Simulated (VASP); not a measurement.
# K2Pt (Immm) in VASP: further runs, part 2 of 2

VASP 6.6.1. The steps go on from the part before.

## (4) Single point, r2SCAN (strain +0.0050 x Voigt [0, 0, 0, 1, 0, 0])

POSCAR reads:

```
K2Pt
1.0
    0.0000000000      3.7909167978      3.7909167978
    3.7814631400      0.0094536578      3.7814631400
    3.7814631400      3.7814631400      0.0094536578
K Pt
2 1
Direct
    0.7500000000      0.7500000000      0.7500000000
    0.2500000000      0.2500000000      0.2500000000
    0.0000000000      0.0000000000      0.0000000000
```

INCAR.step1 reads:

```
SYSTEM = K2Pt
ALGO     = Normal         ! electronic algorithm
EDIFF    = 1E-4           ! SCF threshold, eV
ENCUT    = 520            ! plane-wave cutoff, eV
GGA      = PE             ! functional
ISMEAR   = 0              ! smearing method
LASPH    = .TRUE.         ! aspherical terms in the spheres
LCHARG   = .FALSE.        ! write CHGCAR
LREAL    = .FALSE.        ! projectors in reciprocal space
LWAVE    = .TRUE.         ! write WAVECAR
NBANDS   = 21             ! bands
NELM     = 80             ! most SCF steps
PREC     = Accurate       ! precision mode
SIGMA    = 0.05           ! smearing width, eV
```

INCAR.step2 reads:

```
SYSTEM = K2Pt
ALGO     = Normal         ! electronic algorithm
EDIFF    = 1E-6           ! SCF threshold, eV
ENCUT    = 520            ! plane-wave cutoff, eV
ISIF     = 2              ! what is computed and relaxed
ISMEAR   = 0              ! smearing method
ISTART   = 1            
LASPH    = .TRUE.         ! aspherical terms in the spheres
LCHARG   = .TRUE.         ! write CHGCAR
LELF     = .TRUE.         ! ELF
LMIXTAU  = .TRUE.       
LREAL    = .FALSE.        ! projectors in reciprocal space
LVHAR    = .TRUE.       
LWAVE    = .FALSE.        ! write WAVECAR
METAGGA  = R2SCAN         ! meta-GGA
NBANDS   = 21             ! bands
NELM     = 80             ! most SCF steps
PREC     = Accurate       ! precision mode
SIGMA    = 0.05           ! smearing width, eV
```

KPOINTS reads:

```
k-points
0
G
  6 6 6
  0 0 0
```

Potentials or basis: VASP PAW PBE potentials, release 64 (K_sv, Pt).

Launch:

```sh
> cat potpaw_PBE.64/K_sv/POTCAR potpaw_PBE.64/Pt/POTCAR > POTCAR
> cp INCAR.step1 INCAR
> mpirun -np 1 vasp_std > vasp.out
> cp INCAR.step2 INCAR
> mpirun -np 1 vasp_std > vasp.out
```

OUTCAR:

```text
SYSTEM = K2Pt
   EDIFF = 1E-6
   ENCUT = 520
   ISIF = 2
   ISMEAR = 0
   ISTART = 1
   LASPH = .TRUE.
   LREAL = .FALSE.
   METAGGA = R2SCAN
   NELM = 80
   PREC = Accurate

 ion  position               nearest neighbor table
   1  0.750  0.750  0.750-   3 3.27   3 3.27   3 3.28   3 3.28   2 3.78   2 3.78   2 3.78   2 3.78
                             2 3.78   2 3.78
   2  0.250  0.250  0.250-   3 3.27   3 3.27   3 3.28   3 3.28   1 3.78   1 3.78   1 3.78   1 3.78
                             1 3.78   1 3.78
   3  0.000  0.000  0.000-   1 3.27   1 3.27   2 3.27   2 3.27   1 3.28   2 3.28   1 3.28   2 3.28

  LATTYP: Found a body centered orthorhombic cell.
 ALAT       =     5.3344269671
 B/A-ratio  =     1.0050125313
 C/A-ratio  =     1.4177579572

  Lattice vectors:

 A1 = (  -3.7814631400,   3.7814631400,   0.0094536578)
 A2 = (  -3.7814631400,  -3.7814631400,  -0.0094536578)
 A3 = (   3.7814631400,   0.0094536578,   3.7814631400)

Analysis of symmetry for initial positions (statically):
=====================================================================
 Subroutine PRICEL returns:
 Original cell was already a primitive cell.

 Routine SETGRP: Setting up the symmetry group for a
 body centered orthorhombic supercell.

 Subroutine GETGRP returns: Found  8 space group operations
 (whereof  8 operations were pure point group operations)
 out of a pool of  8 trial point group operations.

The static configuration has the point symmetry D_2h.

Analysis of symmetry for dynamics (positions and initial velocities):
=====================================================================
 Subroutine PRICEL returns:
 Original cell was already a primitive cell.

 Routine SETGRP: Setting up the symmetry group for a
 body centered orthorhombic supercell.

 Subroutine GETGRP returns: Found  8 space group operations
 (whereof  8 operations were pure point group operations)
 out of a pool of  8 trial point group operations.

The dynamic configuration has the point symmetry D_2h.

 Subroutine INISYM returns: Found  8 space group operations
[... 118 lines left out ...]
     AMIX     =   0.40;   BMIX     =  1.00
     AMIX_MAG =   1.60;   BMIX_MAG =  1.00
  volume/ion in A,a.u.               =      36.05       243.27
  Fermi-wavevector in a.u.,A,eV,Ry     =   1.043419  1.971775 14.812965  1.088722
  Thomas-Fermi vector in A             =   2.178127
   LORBIT       =      0    0 simple, 1 ext, 2 COOP (PROOUT), +10 PAW based schemes
   METAGGA = R2SCAN    functional components
   LHFCALC =     F    Hartree Fock is set to
   AEXX    =    0.0000 exact exchange contribution
   IVDW    =     0    specifies the selected vdW correction
   LEPSILON=     F    determine dielectric tensor
   LRPA    =     F    only Hartree local field effects (RPA)
 non-spin polarized calculation
 Gauss-broadening in eV      SIGMA  =   0.05
  energy-cutoff  :      520.00
  volume of cell :      108.15
 maximum number of plane-waves:      2930
   NGX = 19   NGY = 19   NGZ = 19

 number of electron      28.0000005 magnetization

 Free energy of the ion-electron system (eV)
  ---------------------------------------------------
  ext. energy  EPLUGINS =         0.00000000
  ---------------------------------------------------
  free energy    TOTEN  =       -63.61594747 eV

  energy without entropy =      -63.61594747  energy(sigma->0) =      -63.61594747

 E-fermi :   0.5399     XC(G=0):  -7.9968

 val. band max:        0.2491975427   @ k =   0.0000   0.5000   0.5000
 cond. band min:       1.7775019997   @ k =   0.5000   0.0000   0.0000
 fundamental gap:      1.5283044570
 Fermi energy:         0.5398737787

 k-point     1 :       0.0000    0.0000    0.0000
  band No.  band energies     occupation
      1     -30.9248      2.00000
      2     -30.8618      2.00000
      3     -13.7545      2.00000
      4     -13.7535      2.00000
      5     -13.7525      2.00000
      6     -13.5417      2.00000
[... 565 lines left out ...]
     20       7.5499      0.00000
     21       7.6186      0.00000

 [... further k-points ...]

------------------------ aborting loop because EDIFF is reached ----------------------------------------

  FORCE on cell =-STRESS in cart. coord.  units (eV):
  Direction    XX          YY          ZZ          XY          YZ          ZX
  --------------------------------------------------------------------------------------
  -------------------------------------------------------------------------------------
  Total       -0.0342295     -0.0343222     -0.0343222      0.0000000     -0.0315999      0.0000000
  in kB       -0.5071124     -0.5084851     -0.5084851      0.0000000     -0.4681551      0.0000000
  external PRESSURE =      -0.5080275 kB  Pullay stress =       0.0000000 kB

 VOLUME and BASIS-vectors are now :
 -----------------------------------------------------------------------------
  energy-cutoff  :      520.00
  volume of cell :      108.15
      direct lattice vectors                 reciprocal lattice vectors
     0.000000000  3.790916798  3.790916798    -0.132223952  0.131894216  0.131894216
     3.781463140  0.009453658  3.781463140     0.132223952 -0.132555340  0.132555340
     3.781463140  3.781463140  0.009453658     0.132223952  0.132555340 -0.132555340

 POSITION                                       TOTAL-FORCE (eV/Angst)
 -----------------------------------------------------------------------------------
      5.67219      5.68638      5.68638         0.006723      0.000000      0.000000
      1.89073      1.89546      1.89546        -0.006723     -0.000000     -0.000000
      0.00000      0.00000      0.00000        -0.000000      0.000000     -0.000000
 -----------------------------------------------------------------------------------
    total drift:                               -0.000000     -0.000000      0.000000

  FREE ENERGIE OF THE ION-ELECTRON SYSTEM (eV)
  ---------------------------------------------------
  free  energy   TOTEN  =       -63.6159474653 eV

  energy  without entropy=      -63.6159474653  energy(sigma->0) =      -63.61594747
```

OUTCAR.step1:

```text
SYSTEM = K2Pt
   EDIFF = 1E-4
   ENCUT = 520
   GGA = PE
   ISMEAR = 0
   LASPH = .TRUE.
   LREAL = .FALSE.
   NELM = 80
[... 802 lines left out ...]
      5.67219      5.68638      5.68638         0.006734      0.000000      0.000000
      1.89073      1.89546      1.89546        -0.006734     -0.000000     -0.000000
      0.00000      0.00000      0.00000         0.000000      0.000000     -0.000000
 -----------------------------------------------------------------------------------
    total drift:                               -0.000000     -0.000000      0.000000

  FREE ENERGIE OF THE ION-ELECTRON SYSTEM (eV)
  ---------------------------------------------------
  free  energy   TOTEN  =        -8.1523438552 eV

  energy  without entropy=       -8.1523438552  energy(sigma->0) =       -8.15234386
```

Run time: 9 min. Hardware: 1 thread of Oxide Virtual Turin-like, shared host; peak memory 0.28 GiB.

Results:

```
Free energy            : -63.6159 eV
Pressure               : -0.1 GPa
Largest force          : 0.007 eV/Å
Band gap on the k mesh : 1.53 eV (least direct gap 1.59 eV)
```

Forces on the atoms (eV/Å):
```
K    0.007  0.000  0.000
K   -0.007  0.000  0.000
Pt   0.000  0.000  0.000
```

Levels at points of the mesh, in eV from the valence-band top:
| k point | band 10 | band 11 | band 12 | band 13 | band 14 | band 15 | band 16 | band 17 | band 18 | band 19 |
| --- | --- | --- | --- | --- | --- | --- | --- | --- | --- | --- |
| (0.00, 0.00, 0.00) | -0.19 | -0.19 | -0.06 | -0.05 | -0.05 | 3.73 | 3.75 | 3.76 | 5.70 | 6.33 |
| (0.50, 0.00, 0.00) | -0.15 | -0.15 | -0.13 | -0.06 | -0.06 | 1.53 | 4.43 | 4.45 | 6.48 | 6.49 |
| (0.00, 0.50, 0.00) | -0.15 | -0.15 | -0.13 | -0.06 | -0.06 | 1.54 | 4.42 | 4.44 | 6.47 | 6.48 |
| (0.50, 0.50, 0.00) | -0.35 | -0.31 | -0.05 | -0.05 | 0.00 | 1.88 | 3.94 | 4.41 | 4.41 | 6.24 |
| (0.00, 0.50, 0.50) | -0.35 | -0.31 | -0.05 | -0.05 | 0.00 | 1.88 | 3.94 | 4.39 | 4.44 | 6.24 |

Caveat: the cell differs from its parent crystal (strain +0.0050 x Voigt [0, 0, 0, 1, 0, 0]); the PAW data sets were made with another functional, which shifts forces and pressure a little; spin-orbit coupling is left out, which moves the levels of the heavy elements. A k mesh can miss the band edges.

## (5) Overview

```tsv
cell	gap on the mesh (eV)	pressure (GPa)	largest force (eV/Å)
a = 5.388, b = 5.348, c = 5.348 Å, angles 59.5, 59.8, 59.8°, 3 atoms	1.51	0.0	0.02
a = 5.321, b = 5.348, c = 5.348 Å, angles 60.3, 60.2, 60.2°, 3 atoms	1.52	-0.1	0.01
a = 5.361, b = 5.348, c = 5.348 Å, angles 59.8, 59.9, 59.9°, 3 atoms	1.53	-0.1	0.01
```

Alike in all rows: task single point; level r2SCAN; potentials or basis VASP PAW PBE potentials, release 64 (K_sv, Pt); no spin polarisation; k mesh 6 × 6 × 6; cutoff (eV) 520; smearing gaussian 0.05 eV.

Caveats: the PAW data sets were made with another functional, which shifts forces and pressure a little; spin-orbit coupling is left out, which moves the levels of the heavy elements.

Absolute energies hang on the potentials; compare differences alone.
